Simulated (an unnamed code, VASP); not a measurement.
## As in two plane-wave programs

Wanted: the spread between two codes on one cell, functional and k mesh. The cell is taken from a series of runs on this material, whose earlier steps may have relaxed or scaled it; both programs get it as it stands.

Method: plane waves, with VASP 6.6.1 beside it; relaxation of cell and atoms at PBEsol, in the unnamed code.

### Step 1. The starting structure

The structure is orthorhombic, space group Imma (No. 74). Conventional cell: a = 3.802 Å, b = 10.754 Å, c = 3.802 Å, α = 90.00°, β = 90.00°, γ = 90.00°. As has 6 As at 2.63 to 2.75 Å nearest. Nearest to As lie 6 As at 2.69 Å.

Structure file:

```cif
data_structure
_symmetry_space_group_name_H-M 'Imma'
_symmetry_Int_Tables_number 74
_cell_length_a 3.8022
_cell_length_b 10.7543
_cell_length_c 3.8022
_cell_angle_alpha 90.000
_cell_angle_beta 90.000
_cell_angle_gamma 90.000
_cell_volume 155.47
loop_
_atom_site_label
_atom_site_type_symbol
_atom_site_symmetry_multiplicity
_atom_site_Wyckoff_symbol
_atom_site_fract_x
_atom_site_fract_y
_atom_site_fract_z
_atom_site_occupancy
As1 As 4 e 0.50000 0.25000 0.98948 1
As2 As 4 b 0.50000 0.50000 0.00000 1
```

### Step 2. The unnamed code: relaxation of cell and atoms, PBEsol

The unnamed code runs on its default PAW (the set named soft_2) files.

The relaxed volume is the usual yardstick between codes: its relative difference is about their pressure difference at one cell divided by the bulk modulus.

Contents of input.yaml:

```yaml
crystal:
  lattice:
    - [0.0, -2.6885784294, -2.6885784294]
    - [0.0, -2.6885784294, 2.6885784294]
    - [-5.3771568589, -2.6885784294, 0.0]
  atoms:
    - { symbol: As, position: [0.3644798415, 0.875, 0.25] }
    - { symbol: As, position: [0.8855201585, 0.375, 0.25] }
    - { symbol: As, position: [0.125, 0.625, 0.75] }
    - { symbol: As, position: [0.625, 0.125, 0.75] }
kpoints:
  mp_grid: { grid: [10, 10, 10] }
hamiltonian:
  xc: pbesol
scf:
  occupations: { method: methfessel_paxton, width: 0.15 }
output:
  forces: true
  stress: true
  eigenvalues: true
relax:
  adjacent_minimum: "off"
  f_tol: 0.002
  max_steps: 120
  cell: { stress_tol: 0.03 }
```

On the command line:

```console
> dft run input.yaml --threads 4 --pin off --max-ram 7168MiB --backend cpu --events-out ev --progress --plain --runs-dir out
```

Numbers of over 12 decimals in the logs are rounded to 6 here.

Output:

```text
Engine: dft, aarch64-unknown-linux-gnu
Pseudopotentials: kind: paw
Pseudopotential: As, paw, valence charge 15, recommended cutoff 420 eV (normal), As.paw
Functional definition: PBEsol
  exchange = pbesol_x
  correlation = pbesol_c
Crystal: 4 atoms, lattice volume = 77.737 Å³
Basis set: ecut = 420 eV, 1517 PW (Γ), exchange–correlation on 54×54×90 points (8 copies of the dense FFT grid, shifted against one another)
Bands: 36, of which v1, the nominal top of the filled ones, is band 30 counted from 1 (29 counted from 0)
Symmetry: 8 space group operations
Space group: Imma (ITA 74), of the structure as read, at distance tolerance 4.3e-5 Å
k-points: 171 of 1000
Non-local potential: As, projectors of the file, l = 0: 2, l = 1: 2, l = 2: 3, l = 3: 1
PAW form: soft (Blöchl's): semilocal exchange-correlation on the pseudo side does not see the compensation charge
PAW frozen core: As, regenerated for the run's functional, and the local potential with it (the file was generated under x = pbe(κ = 0.804, μ = 0.219515), c = pbe(β = 0.066725))
PAW one-centre angular grid: As, 590 points (default); XC on 64 Gauss nodes
Initial density: superposition of atomic densities (neutral atoms: chi_scale 0, normalization atom), corrected by the library's trained network
Initial wavefunctions: pseudopotential atomic-orbital guess
Functional: x = pbesol(κ = 0.804, μ = 0.123457), c = pbesol(β = 0.046)
SCF iter   1: F=—  HF=-19251.790390 eV  |F-HF|=—  |Δ(HF+E_count)|=         —  Δρ=1.16e-3  dr2=5.56e-4  ethr=1.77e-3  ⟨swp⟩=5.3  Hψ=22059  notcnv=0
preconditioner: auto → Kerker (q_TF=auto, 2.613 Å⁻¹)  [metal: Δε(μ)=0.005 eV  Ē_g=9.620 eV  σ=0.150 eV  W_gap=0.03  n_scr=32 (ndim 8)  ℏωp=18.8 eV  f_vac=0.001  D(μ)=1.68/eV (n_scr^D=10)]
SCF iter   2: F=—  HF=-19251.788714 eV  |F-HF|=—  |Δ(HF+E_count)|=   1.68e-3  S|Δr|=    0.00e0  Δρ=6.74e-4  dr2=2.17e-4  ethr=9.27e-7  ⟨swp⟩=2.0  Hψ=12673  notcnv=0
SCF iter   3: F=—  HF=-19251.788800 eV  |F-HF|=—  |Δ(HF+E_count)|=   8.59e-5  S|Δr|=    0.00e0  Δρ=3.79e-4  dr2=8.09e-5  ethr=3.62e-7  ⟨swp⟩=1.0  Hψ=5964  notcnv=0
SCF iter   4: F=—  HF=-19251.788837 eV  |F-HF|=—  |Δ(HF+E_count)|=   3.71e-5  S|Δr|=    0.00e0  Δρ=5.40e-5  dr2=2.00e-6  ethr=1.35e-7  ⟨swp⟩=2.0  Hψ=7685  notcnv=0
SCF iter   5: F=—  HF=-19251.788838 eV  |F-HF|=—  |Δ(HF+E_count)|=   9.76e-7  S|Δr|=    0.00e0  Δρ=9.50e-6  dr2=9.07e-8  ethr=1.67e-10  ⟨swp⟩=5.1  Hψ=27547  notcnv=0
SCF iter   6: F=-19251.788838 eV  HF=-19251.788838 eV  |F-HF|=7.52e-9  |Δ(HF+E_count)|=   2.29e-8  S|Δr|=    0.00e0  Δρ=3.10e-6  dr2=6.68e-9  ethr=1.51e-10  ⟨swp⟩=4.0  Hψ=21108  notcnv=0
SCF 1 converged in 6 iterations: F = -19251.788838 eV  dr2 = 6.68e-9
  greatest PAW one-centre occupation: 0.999 electrons in one spin orbital (limit 2), on the As atom at site 3 (counted from 0), in its partial waves of l = 2
relax step   1: F+E_penalty+E_count = -19251.78883844 eV  Δ(F+E_penalty+E_count) = +0.000e0 eV  max|allowed force component| = 4.906e-3 eV/Å  Δτ_max = 0.0000 Å  P = +0.283 GPa  Ω = 77.737 Å³  (6 SCF iters, dr2 threshold 1.00e-7 eV, accepted)
[...]
relax step   2: F+E_penalty+E_count = -19251.78902084 eV  Δ(F+E_penalty+E_count) = -1.824e-4 eV  max|allowed force component| = 1.171e-2 eV/Å  Δτ_max = 0.0011 Å  P = -0.144 GPa  Ω = 78.120 Å³  energy of the carried Pulay correction = -6.676e-5 eV  (4 SCF iters, dr2 threshold 3.63e-7 eV, accepted)
[...]
relax step   5: F+E_penalty+E_count = -19251.78950694 eV  Δ(F+E_penalty+E_count) = -2.251e-4 eV  max|allowed force component| = 1.115e-3 eV/Å  Δτ_max = 0.0151 Å  P = -0.002 GPa  Ω = 78.183 Å³  energy of the carried Pulay correction = -7.767e-5 eV  (7 SCF iters, dr2 threshold 4.43e-9 eV, accepted)
[...]
relax step   6: F+E_penalty+E_count = -19251.78950680 eV  Δ(F+E_penalty+E_count) = +1.461e-7 eV  max|allowed force component| = 9.108e-4 eV/Å  Δτ_max = 0.0032 Å  P = +0.005 GPa  Ω = 78.211 Å³  energy of the carried Pulay correction = -8.254e-5 eV  (8 SCF iters, accepted)
[...]
relax step   7: F+E_penalty+E_count = -19251.78958755 eV  Δ(F+E_penalty+E_count) = -8.075e-5 eV  max|allowed force component| = 9.099e-4 eV/Å  Δτ_max = 0.0000 Å  P = +0.005 GPa  Ω = 78.211 Å³  stress off target by 1.46e-2 GPa  SCF on the basis re-selected at this cell (its energy is not comparable with the rows above)  (5 SCF iters)
basis re-selected at this cell: Δ(F+E_penalty+E_count) = -8.075e-5 eV, ΔP = +0.000 GPa vs the last step (what re-selecting the basis moved, of the pressure what is left beyond the Pulay correction that the steps carried, after the strain that the cell walked since its last selection, with what the two solves' SCF thresholds leave and, on support functions, any second-order correction that the steps lacked; it is no m [...]
SCF converged after 5 iterations
Stability not checked: this state was not tested for a lower state beside it, because cold or Methfessel-Paxton smearing, or corrected tetrahedra, fill the levels in a way that the test cannot read (fill_not_monotonic; see scf.lower_state_search)
Free energy (F): -19251.789588 eV
Harris-Foulkes:  -19251.789588 eV  (|F-HF|=3.64e-12)
Internal energy: -19251.789296 eV  (E = F + TS)
E sigma→0 (E₀):  -19251.789515 eV
Entropy (-TS):   -0.000291 eV (-0.073 meV/atom)
Fermi energy:    11.806533 eV
--- Per-component energies (eV) ---
  E_band       = -857.698023
  E_kinetic    = 411.823939
  E_local      = -6170.772833  (includes V_loc(G=0)·N_el)
  E_nonlocal   = -2673.095649
  E_hartree    = 3482.967820
  E_xc         = -315.879506
  E_vxc        = -318.325657  (∫ρ·V_xc dr)
  E_paw        = -7170.407251  (= ΣΔE_a)
  E_vpaw       = 926.736593  (= ΣTr[D̂ρ^β])
  E_aug_tail   = 0.000030  (compensation charges beyond the density's cutoff)
  E_ewald      = -6820.291560
  E_core_change = 3.865715  (= ΣΔE_core)
  E_smearing   = -0.000291  (= −TS)
  E_closure    = 0.000000  (closes the sum)
  Σ components = -19251.789588   (vs F -19251.789588, Δ=0.00e0)
--- Forces (eV/Å), atoms counted from 1 ---
  atom   1  As     0.00000000    -0.00090993    -0.00090993
  atom   2  As    -0.00000000     0.00090993     0.00090993
  atom   3  As     0.00000000     0.00000000     0.00000000
  atom   4  As     0.00000000     0.00000000     0.00000000
  max |Σ_I F_I| component: 1.73e-18 eV/Å
--- Stress (GPa, compression-positive) ---
       -0.003304       0.000000      -0.000000
        0.000000       0.009330      -0.005235
       -0.000000      -0.005235       0.009330
  P = ⅓ Tr σ = 0.0051 GPa (0.051 kbar)
--- Band table (eV; the first three rows and the last of 171) ---
  k-point 0: bands = [... 26 lower, 8.4151, 8.4188, 8.4843, 14.8242, 14.8364, 14.9399, 15.2942, 15.8960, ... 2 higher]
  k-point 1: bands = [... 26 lower, 8.1087, 8.7819, 8.8319, 13.4844, 14.7037, 15.2235, 15.5602, 15.9714, ... 2 higher]
  k-point 2: bands = [... 26 lower, 7.8307, 9.1762, 9.2221, 12.2372, 13.8320, 14.4152, 15.9107, 16.0943, ... 2 higher]
  k-point 170: bands = [... 26 lower, 6.6062, 7.0088, 8.4826, 9.5160, 14.7063, 15.2451, 15.7338, 16.5729, ... 2 higher]
--- Relaxed structure (6 steps of the walk, 6 accepted, 1 SCFs on fresh bases) ---
  F+E_penalty+E_count = -19251.78958755 eV   max|allowed force component| = 9.099e-4 eV/Å   (the final SCF, on the basis selected at the relaxed cell)
  cell:  # Å, volume = 78.2107 Å³
    - [0, -2.704032, -2.704032]
    - [0, -2.684063, 2.684063]
    - [-5.388048, -2.694048, -0.00998476]
  atoms:
    - { symbol: As, position: [0.357397, 0.875, 0.25] }
    - { symbol: As, position: [0.892603, 0.375000, 0.25] }
    - { symbol: As, position: [0.125000, 0.625, 0.75] }
    - { symbol: As, position: [0.625000, 0.125000, 0.75] }
```

Wall time 43 s (4 threads of Arm Neoverse V1, shared host); peak memory 0.64 GiB.

In the SCF lines HF is the Harris–Foulkes energy and dr2 the Hartree energy of the density residual, in eV; the loop may stop once dr2 is under the threshold and the program's other checks hold. Hψ counts applications of the Hamiltonian.

### Step 3. VASP: relaxation of cell and atoms, PBEsol

The same cell, functional, mesh and smearing now go to VASP, with its own data sets and cutoff.

Lines of VASP's logs that name or quote its potential files are left out.

Contents of INCAR:

```
SYSTEM = As
PREC = Accurate
ENCUT = 500
EDIFF = 1E-07
NELM = 120
ISMEAR = 1
SIGMA = 0.15
LREAL = .FALSE.
ALGO = Normal
GGA = PS
NBANDS = 16
LORBIT = 11
LWAVE = .FALSE.
LCHARG = .FALSE.
ISIF = 3
IBRION = 2
NSW = 80
EDIFFG = -0.005
LASPH = .TRUE.
GGA_COMPAT = .FALSE.
NELMIN = 4
KPAR = 2
```

Contents of POSCAR:

```
As
1.0
    0.0000000000     -2.6885780000     -2.6885780000
    0.0000000000     -2.6885780000      2.6885780000
   -5.3771570000     -2.6885780000      0.0000000000
As
4
Direct
    0.3644799639      0.8750000232      0.2499999535
    0.8855202685      0.3750002092      0.2499999535
    0.1250001627      0.6250001627      0.7500000465
    0.6250001627      0.1250001627      0.7500000465
```

Contents of KPOINTS:

```
Automatic mesh
0
Gamma
10 10 10
0 0 0
```

Potentials, in the order of the species: As (PBE family, release 64).

On the command line:

```console
> mpirun -np 2 vasp_std
```

Output:

```text
[banner, memory and clock lines left out]
running    2 mpi-ranks, on    1 nodes
 distrk:  each k-point on    1 cores,    2 groups
 distr:  one band on    1 cores,    1 groups

 POSCAR found type information on POSCAR As
 POSCAR found :  1 types and       4 ions
|                                                                             |
|               ----> ADVICE to this user running VASP <----                  |
|                                                                             |
|     You enforced a specific xc type in the INCAR file but a different       |
|     [... a line on the potential file left out ...]
|     I HOPE YOU KNOW WHAT YOU ARE DOING!                                     |
|                                                                             |

 LDA part: xc-table for (Slater+PW92), standard interpolation
 POSCAR, INCAR and KPOINTS ok, starting setup
 FFT: planning ... GRIDC
 FFT: planning ... GRID_SOFT
 FFT: planning ... GRID
 WAVECAR not read
 entering main loop
       N       E                     dE             d eps       ncg     rms          rms(c)
DAV:   1     0.691812598272E+02    0.69181E+02   -0.80931E+03  5472   0.103E+03
DAV:   2    -0.160209363183E+02   -0.85202E+02   -0.82518E+02  7688   0.159E+02
DAV:   3    -0.201311506446E+02   -0.41102E+01   -0.40784E+01  6800   0.376E+01
DAV:   4    -0.201566144280E+02   -0.25464E-01   -0.25433E-01  6848   0.330E+00
DAV:   5    -0.201567548205E+02   -0.14039E-03   -0.14037E-03  6744   0.236E-01    0.446E+00
DAV:   6    -0.201470678233E+02    0.96870E-02   -0.11042E-03  6648   0.277E-01    0.264E+00
DAV:   7    -0.201411655443E+02    0.59023E-02   -0.29337E-03  6664   0.435E-01    0.931E-02
DAV:   8    -0.201412365569E+02   -0.71013E-04   -0.94244E-05  7144   0.680E-02    0.135E-02
DAV:   9    -0.201412403509E+02   -0.37939E-05   -0.39781E-06  6840   0.144E-02    0.274E-03
DAV:  10    -0.201412404150E+02   -0.64112E-07   -0.38254E-07  7088   0.389E-03
   1 F= -.20141240E+02 E0= -.20141016E+02  d E =-.201412E+02
[... from here on, the cycles between the ionic steps are left out ...]
   2 F= -.20141928E+02 E0= -.20141754E+02  d E =-.687995E-03
   3 F= -.20142282E+02 E0= -.20142091E+02  d E =-.104129E-02
   4 F= -.20142281E+02 E0= -.20142092E+02  d E =-.104101E-02
   5 F= -.20142298E+02 E0= -.20142105E+02  d E =-.168209E-04
   6 F= -.20142322E+02 E0= -.20142117E+02  d E =-.405047E-04
   7 F= -.20142332E+02 E0= -.20142145E+02  d E =-.961848E-05
   8 F= -.20142332E+02 E0= -.20142147E+02  d E =-.972259E-05
   9 F= -.20142341E+02 E0= -.20142159E+02  d E =-.937953E-05
  10 F= -.20142365E+02 E0= -.20142191E+02  d E =-.332979E-04
  11 F= -.20142392E+02 E0= -.20142235E+02  d E =-.607072E-04
  12 F= -.20142395E+02 E0= -.20142246E+02  d E =-.635283E-04
  13 F= -.20142399E+02 E0= -.20142250E+02  d E =-.417369E-05
  14 F= -.20142410E+02 E0= -.20142260E+02  d E =-.151136E-04
  15 F= -.20142425E+02 E0= -.20142273E+02  d E =-.301477E-04
 curvature:  -6.19 expect dE=-0.133E-03 dE for cont linesearch -0.380E-05
 ZBRENT: increasing intervall
 opt :   1.1550  next Energy=   -20.142426 (dE=-0.306E-04)
 bond charge predicted
       N       E                     dE             d eps       ncg     rms          rms(c)
DAV:   1    -0.201423752206E+02    0.50042E-04   -0.15038E-02  6360   0.640E-01    0.385E-02
DAV:   2    -0.201424265161E+02   -0.51295E-04   -0.60071E-04  6848   0.138E-01    0.147E-02
DAV:   3    -0.201424248413E+02    0.16747E-05   -0.46777E-06  6696   0.142E-02    0.631E-03
DAV:   4    -0.201424247860E+02    0.55310E-07   -0.10173E-06  6904   0.611E-03    0.102E-03
DAV:   5    -0.201424248119E+02   -0.25901E-07   -0.73680E-08  3976   0.172E-03
  16 F= -.20142425E+02 E0= -.20142272E+02  d E =-.296360E-04
 curvature:  -0.81 expect dE=-0.133E-05 dE for cont linesearch -0.765E-06
 trial: gam= 0.00000 g(F)=  0.971E-06 g(S)=  0.666E-06 ort =-0.382E-04 (trialstep = 0.273E+00)
 search vector abs. value=  0.164E-05
 reached required accuracy - stopping structural energy minimisation
```

Hardware: 2 MPI ranks of AMD EPYC 7R13 (Zen 3), shared host.

From OUTCAR (step 3):

```text
ion  position               nearest neighbor table
   1  0.364  0.875  0.250-   2 2.63   2 2.63   4 2.69   3 2.69   2 2.75   2 2.75
   2  0.886  0.375  0.250-   1 2.63   1 2.63   3 2.69   4 2.69   1 2.75   1 2.75
   3  0.125  0.625  0.750-   4 2.69   4 2.69   4 2.69   4 2.69   2 2.69   1 2.69
   4  0.625  0.125  0.750-   3 2.69   3 2.69   3 2.69   3 2.69   1 2.69   2 2.69

  LATTYP: Found a body centered tetragonal cell.
 ALAT       =     3.8022234711
 C/A-ratio  =     2.8284276508

 Subroutine GETGRP returns: Found  8 space group operations
 (whereof  2 operations were pure point group operations)

The static configuration has the point symmetry C_1h.
 The point group associated with its full space group is D_2h.

 Found    171 irreducible k-points:

   k-points           NKPTS =    171   k-points in BZ     NKDIM =    171   number of bands    NBANDS=     16

   dimension x,y,z NGX =    28 NGY =   28 NGZ =   48
   dimension x,y,z NGXF=    56 NGYF=   56 NGZF=   96

   ENCUT  =  500.0 eV  36.75 Ry    6.06 a.u.   6.93  6.93 10.96*2*pi/ulx,y,z

   NELECT =      20.0000    total number of electrons

 k-points in reciprocal lattice and weights: Automatic mesh
   0.00000000  0.00000000  0.00000000       0.001
   0.10000000  0.00000000 -0.00000000       0.004
   0.00000000 -0.10000000 -0.10000000       0.004
   0.20000000  0.00000000 -0.00000000       0.004
   0.00000000 -0.20000000 -0.20000000       0.004
   0.30000000  0.00000000  0.00000000       0.004
   0.00000000 -0.30000000 -0.30000000       0.004
   0.40000000  0.00000000 -0.00000000       0.004
   0.00000000 -0.40000000 -0.40000000       0.004
[...]
-0.10000000 -0.10000000  0.40000000       0.004
   0.00000000  0.00000000  0.50000000       0.001

 average (electrostatic) potential at core
       1 -48.9460       2 -48.9460       3 -48.9439       4 -48.9439

 E-fermi :   5.9644

 k-point     1 :       0.0000    0.0000    0.0000
  band No.  band energies     occupation
    ...
      5      -1.1359      2.00000
      6       2.5517      2.00000
      7       2.5729      2.00000
      8       2.5827      2.00000
      9       2.6249      2.00000
     10       8.9736      0.00000
     11       8.9818      0.00000
     12       9.1542      0.00000
     13       9.4358      0.00000
     14      10.0512      0.00000
    ...

 k-point     2 :       0.1000    0.0000   -0.0000
  band No.  band energies     occupation
    ...
      5      -0.9766      2.00000
      6       2.5258      2.00000
      7       2.6457      2.00000
      8       2.8925      2.00000
      9       3.0171      2.00000
     10       8.0822     -0.00000
     11       9.1940      0.00000
     12       9.3945      0.00000
     13       9.4532      0.00000
     14       9.7860      0.00000
    ...

 k-point     3 :       0.0000   -0.1000   -0.1000
  band No.  band energies     occupation
    ...
      5      -0.9782      2.00000
      6       2.4962      2.00000
      7       2.6560      2.00000
      8       2.8621      2.00000
      9       3.0283      2.00000
     10       8.0868     -0.00000
     11       9.1775      0.00000
     12       9.4557      0.00000
     13       9.5238      0.00000
     14       9.7520      0.00000
    ...

  Total        0.0022579      0.0043997      0.0043997      0.0000000      0.0023891      0.0000000
  in kB        0.0461395      0.0899053      0.0899053      0.0000000      0.0488207      0.0000000
  external PRESSURE =       0.0753167 kB  Pullay stress =       0.0000000 kB

  energy-cutoff  :      500.00
  volume of cell :       78.41
      direct lattice vectors                 reciprocal lattice vectors
     0.000000000 -2.702939677 -2.702939677     0.092710609 -0.184983781 -0.184983781
    -0.000000000 -2.689310592  2.689310592     0.092710609 -0.185921255  0.185921255
    -5.393126038 -2.696125135 -0.006814542    -0.185421218 -0.000000000 -0.000000000

 POSITION                                       TOTAL-FORCE (eV/Angst)
 -----------------------------------------------------------------------------------
     -1.34828     -3.99977      1.37886         0.000000     -0.002244     -0.002244
     -1.34828     -4.08861     -1.39930        -0.000000      0.002244      0.002244
     -4.04484     -4.04078      1.33784         0.000000      0.000000     -0.000000
     -4.04484     -4.04760     -1.35828         0.000000      0.000000     -0.000000
 -----------------------------------------------------------------------------------
    total drift:                                0.000250      0.000186      0.000000

  FREE ENERGIE OF THE ION-ELECTRON SYSTEM (eV)
  ---------------------------------------------------
  free  energy   TOTEN  =       -20.1424248119 eV

  energy  without entropy=      -20.1419664795  energy(sigma->0) =      -20.14227203

 reached required accuracy - stopping structural energy minimisation

 total charge
# of ion       s       p       d       tot
------------------------------------------
    1        1.299   1.332   0.057   2.689
    2        1.299   1.332   0.057   2.689
    3        1.300   1.326   0.057   2.683
    4        1.300   1.326   0.057   2.683
--------------------------------------------------
tot          5.199   5.317   0.228  10.744

[... 3 further parts left out ...]
```

The PAW data sets were made with PBE, which is usual practice but a small mismatch for other functionals. The run keeps the 8 symmetry operations of its start, so it cannot find a distortion of lower symmetry.

### Step 4. Comparison

Known differences besides the PAW data sets themselves: the data sets differ in valence electrons: 60 a cell in the unnamed code, 20 in VASP; the data sets hold 60 valence electrons in the unnamed code (default PAW (the set named soft_2) files) and 20 in VASP; the cutoff is 420 eV in the unnamed code and 500 eV in VASP; the unnamed code makes its cores anew for this functional, VASP keeps those of its PBE data sets; the unnamed code adds a Pulay correction to the stress that steers its cell, VASP none. Total energies have different zeros and are not compared.

Both answers:

```csv
quantity,unnamed code,VASP,difference
volume (Å³),78.21,78.41,-0.25 %
"edge a after relaxation, in the typed setting (Å)",3.824,3.822,+0.04 %
"edge b after relaxation, in the typed setting (Å)",3.796,3.803,-0.20 %
"edge c after relaxation, in the typed setting (Å)",6.024,6.029,-0.09 %
```

### Step 5. Outcome

| Item | Value |
| --- | --- |
| difference in volume (relaxation of cell and atoms, PBEsol) | -0.25 % |

What this shows: The difference in volume is -0.25 % (relaxation of cell and atoms, PBEsol), within the 1.2 % picked in this series as the mark of a large difference, as far as the stopping tolerances let one tell. 2 further runs on this material are not shown. Differences of this kind measure data sets and numerical settings, not the functional's error against experiment.

[Lines on the potential files, build, host, timing and source positions are cut from VASP's logs without a mark.]

[Logs are printed without paths, hosts, clocks, repeated set-up lines and the standing remarks that a program may print on its own settings, such as how far it seeks lower states.]

[Hosts, paths, dates, database ids (printed as entryN), source tags and the programs' standing remarks are cut or masked in the printed files.]
